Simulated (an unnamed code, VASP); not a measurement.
## CdO (Monteponite): VASP beside the unnamed code

One calculation is typed for both programs; each brings its own data sets and cutoff. How far apart do they land?

Program: the unnamed code. Level of theory: plane waves, with VASP 6.6.1 beside it; relaxation of cell and atoms at PBEsol with D3(BJ). Results are calculated unless marked as measured.

### 1. Starting point

The structure is cubic, space group Fm-3m (No. 225). The conventional cell has a = 4.695 Å, b = 4.695 Å, c = 4.695 Å, α = 90.00°, β = 90.00°, γ = 90.00°. Nearest to Cd lie 6 O at 2.35 Å. O has 6 Cd at 2.35 Å nearest. Farther neighbours and most contacts between anions are not listed.

Structure file:

```cif
data_structure
_symmetry_space_group_name_H-M 'Fm-3m'
_symmetry_Int_Tables_number 225
_cell_length_a 4.6953
_cell_length_b 4.6953
_cell_length_c 4.6953
_cell_angle_alpha 90.000
_cell_angle_beta 90.000
_cell_angle_gamma 90.000
_cell_volume 103.51
loop_
_atom_site_label
_atom_site_type_symbol
_atom_site_symmetry_multiplicity
_atom_site_Wyckoff_symbol
_atom_site_fract_x
_atom_site_fract_y
_atom_site_fract_z
_atom_site_occupancy
Cd1 Cd 4 a 0.00000 0.00000 0.00000 1
O1 O 4 b 0.50000 0.00000 0.00000 1
```

### 2. The unnamed code: relaxation of cell and atoms, PBEsol with D3(BJ)

The unnamed code runs on its default PAW (the set named soft_2) files.

The relaxed volume is the usual yardstick between codes: its relative difference is about their pressure difference at one cell divided by the bulk modulus.

input.yaml

```yaml
crystal:
  lattice:
    - [0.0, 2.34765, 2.34765]
    - [2.34765, 0.0, 2.34765]
    - [2.34765, 2.34765, 0.0]
  atoms:
    - { symbol: Cd, position: [0.0, 0.0, 0.0] }
    - { symbol: O, position: [0.5, 0.5, 0.5] }
hamiltonian:
  xc: pbesol
  pseudopotentials: { kind: paw }
  dispersion: d3bj
kpoints:
  mp_grid: { grid: [12, 12, 12] }
scf:
  occupations: { method: gaussian, width: 0.05 }
relax:
  f_tol: 0.01
  max_steps: 60
  cell: { stress_tol: 0.05 }
output:
  forces: true
  stress: true
```

Started as:

```bash
$ dft run input.yaml --threads 4 --pin off --max-ram 9216MiB --backend cpu --events-out ev --progress --plain --runs-dir out
```

Numbers of over 12 decimals in the logs are rounded to 6 here.

What it wrote:

```text
Engine: dft, aarch64-unknown-linux-gnu
Pseudopotentials: kind: paw
Pseudopotential: Cd, paw, valence charge 20, recommended cutoff 420 eV (normal), Cd.paw
Pseudopotential: O, paw, valence charge 6, recommended cutoff 420 eV (normal), O.paw
Functional definition: PBEsol
  exchange = pbesol_x
  correlation = pbesol_c
Crystal: 2 atoms, lattice volume = 25.878 Å³
Basis set: ecut = 420 eV, 531 PW (Γ), exchange–correlation on 48×48×48 points (8 copies of the dense FFT grid, shifted against one another)
Bands: 17, of which v1, the nominal top of the filled ones, is band 13 counted from 1 (12 counted from 0)
Symmetry: 48 space group operations
Space group: Fm-3m (ITA 225), of the structure as read, at distance tolerance 3.0e-5 Å
k-points: 72 of 1728
Non-local potential: Cd, projectors of the file, l = 0: 3, l = 1: 2, l = 2: 2, l = 3: 1
Non-local potential: O, projectors of the file, l = 0: 2, l = 1: 2, l = 2: 1
PAW form: soft (Blöchl's): semilocal exchange-correlation on the pseudo side does not see the compensation charge
PAW frozen core: Cd, regenerated for the run's functional, and the local potential with it (the file was generated under x = pbe(κ = 0.804, μ = 0.219515), c = pbe(β = 0.066725))
PAW frozen core: O, regenerated for the run's functional, and the local potential with it (the file was generated under x = pbe(κ = 0.804, μ = 0.219515), c = pbe(β = 0.066725))
PAW one-centre angular grid: Cd, 590 points (default); XC on 64 Gauss nodes
PAW one-centre angular grid: O, 110 points (default); XC on 64 Gauss nodes
Initial density: superposition of atomic densities (neutral atoms: chi_scale 0, normalization atom), corrected by the library's trained network
Initial wavefunctions: pseudopotential atomic-orbital guess
Functional: x = pbesol(κ = 0.804, μ = 0.123457), c = pbesol(β = 0.046)
SCF iter   1: F=—  HF=-8745.006558 eV  |F-HF|=—  |Δ(HF+E_count)|=         —  Δρ=1.61e-2  dr2=5.72e-2  ethr=1.77e-3  ⟨swp⟩=5.1  Hψ=5465  notcnv=0
preconditioner: auto → none  [insulator: Δε(μ)=0.203 eV  Ē_g=15.257 eV  σ=0.050 eV  W_gap=0.92  n_scr=14 (ndim 8)  ℏωp=31.0 eV  f_vac=0.000  D(μ)=0.07/eV (n_scr^D=0)  ε∞_Penn≈5.1]
SCF iter   2: F=—  HF=-8744.993792 eV  |F-HF|=—  |Δ(HF+E_count)|=   1.28e-2  Δρ=5.50e-3  dr2=8.37e-3  ethr=2.20e-4  ⟨swp⟩=2.0  Hψ=2082  notcnv=0
SCF iter   3: F=—  HF=-8744.991937 eV  |F-HF|=—  |Δ(HF+E_count)|=   1.85e-3  Δρ=1.50e-3  dr2=3.63e-4  ethr=3.22e-5  ⟨swp⟩=2.1  Hψ=1668  notcnv=0
SCF iter   4: F=—  HF=-8744.991821 eV  |F-HF|=—  |Δ(HF+E_count)|=   1.16e-4  Δρ=4.05e-4  dr2=2.12e-5  ethr=1.39e-6  ⟨swp⟩=2.7  Hψ=2325  notcnv=0
SCF iter   5: F=—  HF=-8744.991817 eV  |F-HF|=—  |Δ(HF+E_count)|=   4.37e-6  Δρ=2.43e-5  dr2=6.30e-8  ethr=8.14e-8  ⟨swp⟩=2.1  Hψ=1866  notcnv=0
SCF iter   6: F=-8744.991817 eV  HF=-8744.991817 eV  |F-HF|=7.24e-10  |Δ(HF+E_count)|=   3.42e-8  Δρ=4.65e-6  dr2=3.27e-9  ethr=2.42e-10  ⟨swp⟩=2.0  Hψ=4319  notcnv=0
SCF 1 converged in 6 iterations: F = -8744.991817 eV  dr2 = 3.27e-9
  greatest PAW one-centre occupation: 1.000 electrons in one spin orbital (limit 2), on the Cd atom at site 0 (counted from 0), in its partial waves of l = 0
relax step   1: F+E_penalty+E_count = -8744.99181660 eV  Δ(F+E_penalty+E_count) = +0.000e0 eV  max|allowed force component| = 1.390e-29 eV/Å  Δτ_max = 0.0000 Å  P = -3.757 GPa  Ω = 25.878 Å³  (6 SCF iters, dr2 threshold 1.00e-7 eV, accepted)
[...]
relax step   2: F+E_penalty+E_count = -8745.00171690 eV  Δ(F+E_penalty+E_count) = -9.900e-3 eV  max|allowed force component| = 8.447e-30 eV/Å  Δτ_max = 0.0000 Å  P = +0.960 GPa  Ω = 25.086 Å³  energy of the carried Pulay correction = +2.654e-3 eV  (6 SCF iters, dr2 threshold 2.00e-7 eV, accepted)
[...]
relax step   3: F+E_penalty+E_count = -8745.00163080 eV  Δ(F+E_penalty+E_count) = +8.609e-5 eV  max|allowed force component| = 5.292e-30 eV/Å  Δτ_max = 0.0000 Å  P = -0.042 GPa  Ω = 25.243 Å³  energy of the carried Pulay correction = +2.121e-3 eV  (6 SCF iters, dr2 threshold 2.00e-7 eV, accepted)
[...]
relax step   4: F+E_penalty+E_count = -8744.99972650 eV  Δ(F+E_penalty+E_count) = +1.904e-3 eV  max|allowed force component| = 5.769e-30 eV/Å  Δτ_max = 0.0000 Å  P = -0.155 GPa  Ω = 25.243 Å³  stress off target by 1.55e-1 GPa  SCF on the basis re-selected at this cell (its energy is not comparable with the rows above)  (6 SCF iters)
[...]
relax step   5: F+E_penalty+E_count = -8744.99982143 eV  Δ(F+E_penalty+E_count) = -9.493e-5 eV  max|allowed force component| = 7.856e-30 eV/Å  Δτ_max = 0.0000 Å  P = -0.003 GPa  Ω = 25.219 Å³  energy of the carried Pulay correction = +8.291e-5 eV  (6 SCF iters, dr2 threshold 5.99e-8 eV, accepted)
[...]
relax step   6: F+E_penalty+E_count = -8744.99976593 eV  Δ(F+E_penalty+E_count) = +5.550e-5 eV  max|allowed force component| = 3.583e-30 eV/Å  Δτ_max = 0.0000 Å  P = -0.006 GPa  Ω = 25.219 Å³  stress off target by 5.59e-3 GPa  SCF on the basis re-selected at this cell (its energy is not comparable with the rows above)  (7 SCF iters)
basis re-selected at this cell: Δ(F+E_penalty+E_count) = +5.550e-5 eV, ΔP = -0.003 GPa vs the last step (what re-selecting the basis moved, of the pressure what is left beyond the Pulay correction that the steps carried, after the strain that the cell walked since its last selection, with what the two solves' SCF thresholds leave and, on support functions, any second-order correction that the steps lacked; it is no m [...]
SCF converged after 7 iterations
Free energy (F): -8744.999766 eV
Harris-Foulkes:  -8744.999766 eV  (|F-HF|=1.82e-12)
Internal energy: -8744.999682 eV  (E = F + TS)
E sigma→0 (E₀):  -8744.999724 eV
Entropy (-TS):   -0.000084 eV (-0.042 meV/atom)
Fermi energy:    13.168395 eV
--- Per-component energies (eV) ---
  E_band       = -341.313036
  E_kinetic    = 679.745098
  E_local      = -2983.369506  (includes V_loc(G=0)·N_el)
  E_nonlocal   = 87.333656
  E_hartree    = 1383.754762
  E_xc         = -248.130728
  E_vxc        = -314.343705  (∫ρ·V_xc dr)
  E_paw        = -4167.920408  (= ΣΔE_a)
  E_vpaw       = -578.190510  (= ΣTr[D̂ρ^β])
  E_aug_tail   = 0.002407  (compensation charges beyond the density's cutoff)
  E_ewald      = -3496.270856
  E_disp       = -0.521354  (pairwise vdW)
  E_core_change = 0.377248  (= ΣΔE_core)
  E_smearing   = -0.000084  (= −TS)
  E_closure    = 0.000000  (closes the sum)
  Σ components = -8744.999766   (vs F -8744.999766, Δ=0.00e0)
--- Forces (eV/Å), atoms counted from 1 ---
  atom   1  Cd    -0.00000000     0.00000000    -0.00000000
  atom   2  O      0.00000000    -0.00000000    -0.00000000
  max |Σ_I F_I| component: 5.46e-30 eV/Å
--- Stress (GPa, compression-positive) ---
       -0.005588      -0.000000      -0.000000
       -0.000000      -0.005588      -0.000000
       -0.000000      -0.000000      -0.005588
  P = ⅓ Tr σ = -0.0056 GPa (-0.056 kbar)
--- Relaxed structure (4 steps of the walk, 4 accepted, 2 SCFs on fresh bases) ---
  F+E_penalty+E_count = -8744.99976593 eV   max|allowed force component| = 3.583e-30 eV/Å   (the final SCF, on the basis selected at the relaxed cell)
  cell:  # Å, volume = 25.2188 Å³
    - [0, 2.327545, 2.327545]
    - [2.327545, 0, 2.327545]
    - [2.327545, 2.327545, 0]
  atoms:
    - { symbol: Cd, position: [0, 0, 0] }
    - { symbol: O, position: [0.5, 0.5, 0.5] }
```

Run time: 5.5 s. Hardware: 4 threads of Arm Neoverse N1, shared host; peak memory 0.32 GiB; 18 s of CPU time.

### 3. VASP: relaxation of cell and atoms, PBEsol with D3(BJ)

The same cell, functional, mesh and smearing now go to VASP, with its own data sets and cutoff.

Lines of VASP's logs that name or quote its potential files are left out.

INCAR

```
SYSTEM = CdO
PREC = Accurate
ENCUT = 520
EDIFF = 1E-07
NELM = 100
ISMEAR = 0
SIGMA = 0.05
LREAL = .FALSE.
ALGO = Normal
GGA = PS
IVDW = 12
NBANDS = 15
LORBIT = 11
LWAVE = .FALSE.
LCHARG = .FALSE.
KPAR = 4
IBRION = 2
NSW = 50
ISIF = 3
EDIFFG = -0.002
```

POSCAR

```
CdO
1.0
    0.0000000000      2.3476500000      2.3476500000
    2.3476500000      0.0000000000      2.3476500000
    2.3476500000      2.3476500000      0.0000000000
Cd O
1 1
Direct
    0.0000000000      0.0000000000      0.0000000000
    0.5000000000      0.5000000000      0.5000000000
```

KPOINTS

```
Automatic mesh
0
Gamma
12 12 12
0 0 0
```

PAW data sets: Cd and O (PBE family, release 64).

Started as:

```bash
$ mpirun -np 4 vasp_std
```

What it wrote:

```text
[banner, memory and clock lines left out]
running    4 mpi-ranks, on    1 nodes
 distrk:  each k-point on    1 cores,    4 groups
 distr:  one band on    1 cores,    1 groups

 POSCAR found type information on POSCAR CdO
 POSCAR found :  2 types and       2 ions
|                                                                             |
|               ----> ADVICE to this user running VASP <----                  |
|                                                                             |
|     You enforced a specific xc type in the INCAR file but a different       |
|     [... a line on the potential file left out ...]
|     I HOPE YOU KNOW WHAT YOU ARE DOING!                                     |
|                                                                             |

 LDA part: xc-table for (Slater+PW92), standard interpolation
 POSCAR, INCAR and KPOINTS ok, starting setup
 FFT: planning ... GRIDC
 FFT: planning ... GRID_SOFT
 FFT: planning ... GRID
 WAVECAR not read
 entering main loop
       N       E                     dE             d eps       ncg     rms          rms(c)
DAV:   1     0.115699824028E+03    0.11570E+03   -0.10641E+04  2248   0.124E+03
DAV:   2    -0.660605108368E+01   -0.12231E+03   -0.11257E+03  2461   0.300E+02
DAV:   3    -0.100643257722E+02   -0.34583E+01   -0.34514E+01  2552   0.564E+01
DAV:   4    -0.100722669412E+02   -0.79412E-02   -0.79410E-02  2601   0.267E+00
DAV:   5    -0.100722880690E+02   -0.21128E-04   -0.21128E-04  2685   0.125E-01    0.100E+01
DAV:   6    -0.857200549455E+01    0.15003E+01   -0.43891E+00  2946   0.381E+01    0.907E+00
DAV:   7    -0.852787115819E+01    0.44134E-01   -0.59514E-01  2265   0.777E+00    0.477E+00
DAV:   8    -0.850706141515E+01    0.20810E-01   -0.10818E-01  2237   0.296E+00    0.648E-01
DAV:   9    -0.850315732144E+01    0.39041E-02   -0.79742E-03  2517   0.940E-01    0.129E-01
DAV:  10    -0.850313235040E+01    0.24971E-04   -0.10431E-03  2314   0.327E-01    0.493E-02
DAV:  11    -0.850315470852E+01   -0.22358E-04   -0.49527E-05  2608   0.732E-02    0.138E-02
DAV:  12    -0.850315180385E+01    0.29047E-05   -0.81247E-06  2465   0.368E-02    0.387E-03
DAV:  13    -0.850315171900E+01    0.84855E-07   -0.41439E-07  2538   0.715E-03
   1 F= -.90104875E+01 E0= -.90104447E+01  d E =-.901049E+01
 curvature:   0.00 expect dE= 0.000E+00 dE for cont linesearch  0.000E+00
 trial: gam= 0.00000 g(F)=  0.141E-61 g(S)=  0.910E-02 ort = 0.000E+00 (trialstep = 0.100E+01)
 search vector abs. value=  0.910E-02
 bond charge predicted
       N       E                     dE             d eps       ncg     rms          rms(c)
DAV:   1    -0.860509539151E+01   -0.10194E+00   -0.21189E+00  2265   0.199E+01    0.234E+00
DAV:   2    -0.850097243980E+01    0.10412E+00   -0.23236E-01  2279   0.656E+00    0.740E-01
DAV:   3    -0.849164419379E+01    0.93282E-02   -0.19025E-02  2482   0.272E+00    0.759E-01
DAV:   4    -0.849066256672E+01    0.98163E-03   -0.19948E-03  2349   0.448E-01    0.444E-01
DAV:   5    -0.849031347999E+01    0.34909E-03   -0.25309E-04  2293   0.178E-01    0.280E-02
DAV:   6    -0.849031827538E+01   -0.47954E-05   -0.26998E-05  2461   0.567E-02    0.172E-02
DAV:   7    -0.849031804100E+01    0.23438E-06   -0.17401E-06  2328   0.148E-02    0.446E-03
DAV:   8    -0.849031827837E+01   -0.23737E-06   -0.11570E-07  1822   0.348E-03    0.993E-04
DAV:   9    -0.849031828477E+01   -0.63992E-08   -0.55962E-09  1213   0.904E-04
   2 F= -.90115160E+01 E0= -.90114735E+01  d E =-.102846E-02
 trial-energy change:   -0.001028  1 .order   -0.000958   -0.009103    0.007187
 step:   0.5652(harm=  0.5588)  dis= 0.00000  next Energy=    -9.013073 (dE=-0.259E-02)
 bond charge predicted
       N       E                     dE             d eps       ncg     rms          rms(c)
DAV:   1    -0.851947971689E+01   -0.29161E-01   -0.40333E-01  2265   0.881E+00    0.104E+00
DAV:   2    -0.850011810274E+01    0.19362E-01   -0.43996E-02  2251   0.278E+00    0.350E-01
DAV:   3    -0.849826323978E+01    0.18549E-02   -0.36782E-03  2468   0.117E+00    0.367E-01
DAV:   4    -0.849804523218E+01    0.21801E-03   -0.38713E-04  2335   0.197E-01    0.215E-01
DAV:   5    -0.849796215928E+01    0.83073E-04   -0.45646E-05  2279   0.801E-02    0.182E-02
DAV:   6    -0.849796167783E+01    0.48145E-06   -0.63082E-06  2517   0.275E-02    0.941E-03
DAV:   7    -0.849796173041E+01   -0.52577E-07   -0.43077E-07  2195   0.718E-03
   3 F= -.90130731E+01 E0= -.90130305E+01  d E =-.258556E-02
 curvature:  -0.28 expect dE=-0.156E-07 dE for cont linesearch -0.156E-07
 trial: gam=-0.00247 g(F)=  0.408E-59 g(S)=  0.559E-07 ort = 0.226E-04 (trialstep = 0.913E+00)
 search vector abs. value=  0.100E-09
 reached required accuracy - stopping structural energy minimisation
```

Hardware: 4 MPI ranks of Intel Xeon Platinum 8259CL at 2.50GHz (Skylake/Cascade Lake), shared host.

From OUTCAR (step 3):

```text
ion  position               nearest neighbor table
   1  0.000  0.000  0.000-   2 2.35   2 2.35   2 2.35   2 2.35   2 2.35   2 2.35
   2  0.500  0.500  0.500-   1 2.35   1 2.35   1 2.35   1 2.35   1 2.35   1 2.35

  LATTYP: Found a face centered cubic cell.
 ALAT       =     4.6953000000

 Subroutine GETGRP returns: Found 48 space group operations
 (whereof 48 operations were pure point group operations)

The static configuration has the point symmetry O_h .

 Found     72 irreducible k-points:

   k-points           NKPTS =     72   k-points in BZ     NKDIM =     72   number of bands    NBANDS=     15

   dimension x,y,z NGX =    28 NGY =   28 NGZ =   28
   dimension x,y,z NGXF=    56 NGYF=   56 NGZF=   56

   ENCUT  =  520.0 eV  38.22 Ry    6.18 a.u.   6.17  6.17  6.17*2*pi/ulx,y,z

   NELECT =      18.0000    total number of electrons

 k-points in reciprocal lattice and weights: Automatic mesh
   0.00000000  0.00000000  0.00000000       0.001
   0.08333333  0.00000000  0.00000000       0.005
   0.16666667  0.00000000  0.00000000       0.005
   0.25000000  0.00000000  0.00000000       0.005
   0.33333333  0.00000000  0.00000000       0.005
   0.41666667  0.00000000  0.00000000       0.005
   0.50000000  0.00000000  0.00000000       0.002
   0.08333333  0.08333333  0.00000000       0.003
   0.16666667  0.08333333  0.00000000       0.014
[...]
-0.33333333  0.50000000  0.16666667       0.007
  -0.25000000  0.50000000  0.25000000       0.003

 Edisp (eV)   -0.52120

 average (electrostatic) potential at core
       1 -37.4272       2 -71.9073

 E-fermi :   2.0997

 k-point     1 :       0.0000    0.0000    0.0000
  band No.  band energies     occupation
    ...
      6      -4.3305      2.00000
      7       0.6207      2.00000
      8       0.6207      2.00000
      9       0.6207      2.00000
     10       1.5483      2.00000
     11      16.8368      0.00000
     12      19.0481      0.00000
     13      19.0481      0.00000
     14      19.0481      0.00000
     15      20.3510      0.00000

 k-point     2 :       0.0833    0.0000    0.0000
  band No.  band energies     occupation
    ...
      5      -4.3860      2.00000
      6      -4.3860      2.00000
      7      -0.0965      2.00000
      8       0.7262      2.00000
      9       0.7262      2.00000
     10       2.3657      0.00000
     11      15.9506      0.00000
     12      18.4658      0.00000
     13      18.4658      0.00000
     14      18.5214      0.00000
    ...

 k-point     3 :       0.1667    0.0000    0.0000
  band No.  band energies     occupation
    ...
      5      -4.4247      2.00000
      6      -4.4247      2.00000
      7      -0.9398      2.00000
      8       1.0034      2.00000
      9       1.0034      2.00000
     10       3.5227      0.00000
     11      14.0849      0.00000
     12      17.2365      0.00000
     13      17.2365      0.00000
     14      18.4767      0.00000
    ...

 Edisp (eV)   -0.51511

  Total      -0.00088    -0.00088    -0.00088    -0.00000     0.00000    -0.00000
  in kB      -0.05520    -0.05520    -0.05520    -0.00000     0.00000    -0.00000
  external pressure =       -0.06 kB  Pullay stress =        0.00 kB

  energy-cutoff  :      520.00
  volume of cell :       25.50
      direct lattice vectors                 reciprocal lattice vectors
     0.000000000  2.336298307  2.336298307    -0.214013766  0.214013766  0.214013766
     2.336298307  0.000000000  2.336298307     0.214013766 -0.214013766  0.214013766
     2.336298307  2.336298307  0.000000000     0.214013766  0.214013766 -0.214013766

 POSITION                                       TOTAL-FORCE (eV/Angst)
 -----------------------------------------------------------------------------------
      0.00000      0.00000      0.00000         0.000000      0.000000      0.000000
      2.33630      2.33630      2.33630        -0.000000     -0.000000     -0.000000
 -----------------------------------------------------------------------------------
    total drift:                                0.000000      0.000000      0.000000

  FREE ENERGIE OF THE ION-ELECTRON SYSTEM (eV)
  ---------------------------------------------------
  free  energy   TOTEN  =        -9.0130731055 eV

  energy  without entropy=       -9.0129878216  energy(sigma->0) =       -9.01303046

 reached required accuracy - stopping structural energy minimisation

 total charge
# of ion       s       p       d       tot
------------------------------------------
    1        0.342   0.270   9.651  10.264
    2        1.569   3.345   0.000   4.914
--------------------------------------------------
tot          1.911   3.616   9.651  15.178

[... 3 further parts left out ...]
```

### 4. Comparison

Known differences besides the PAW data sets themselves: both relaxations stop at a tolerance, which leaves soft axes loose, and VASP keeps its plane-wave basis; the data sets hold 26 valence electrons in the unnamed code (default PAW (the set named soft_2) files) and 18 in VASP; the cutoff is 420 eV in the unnamed code and 520 eV in VASP; the unnamed code makes its cores anew for this functional, VASP keeps those of its PBE data sets; VASP leaves aspherical gradient terms in its spheres out (LASPH is not set), the unnamed code keeps them; the unnamed code adds a Pulay correction to the stress that steers its cell, VASP none. Total energies have different zeros and are not compared.

Both answers:

```tsv
quantity	unnamed code	VASP	difference
volume (Å³)	25.22	25.50	-1.12 %
edge a after relaxation, in the typed setting (Å)	3.292	3.304	-0.38 %
```

The walks stopped with -0.01 GPa left in the unnamed code and -0.01 GPa in VASP; each walk ends within a tolerance, so the volume difference is uncertain by about these residues over the bulk modulus, most in soft cells.

### 5. Outcome

```json
{"difference in volume (relaxation of cell and atoms, PBEsol with D3(BJ))": "-1.1 %"}
```

The difference in volume is -1.1 % (relaxation of cell and atoms, PBEsol with D3(BJ)), within the 1.2 % picked in this series as the mark of a large difference, as far as the stopping tolerances let one tell. How closely two codes agree says nothing of how well the functional describes the real material.

[Lines on the potential files, build, host, timing and source positions are cut from VASP's logs without a mark.]

[Logs are printed without paths, hosts, clocks, repeated set-up lines and the standing remarks that a program may print on its own settings, such as how far it seeks lower states.]

[Hosts, paths, dates, database ids (printed as entryN), source tags and the programs' standing remarks are cut or masked in the printed files.]
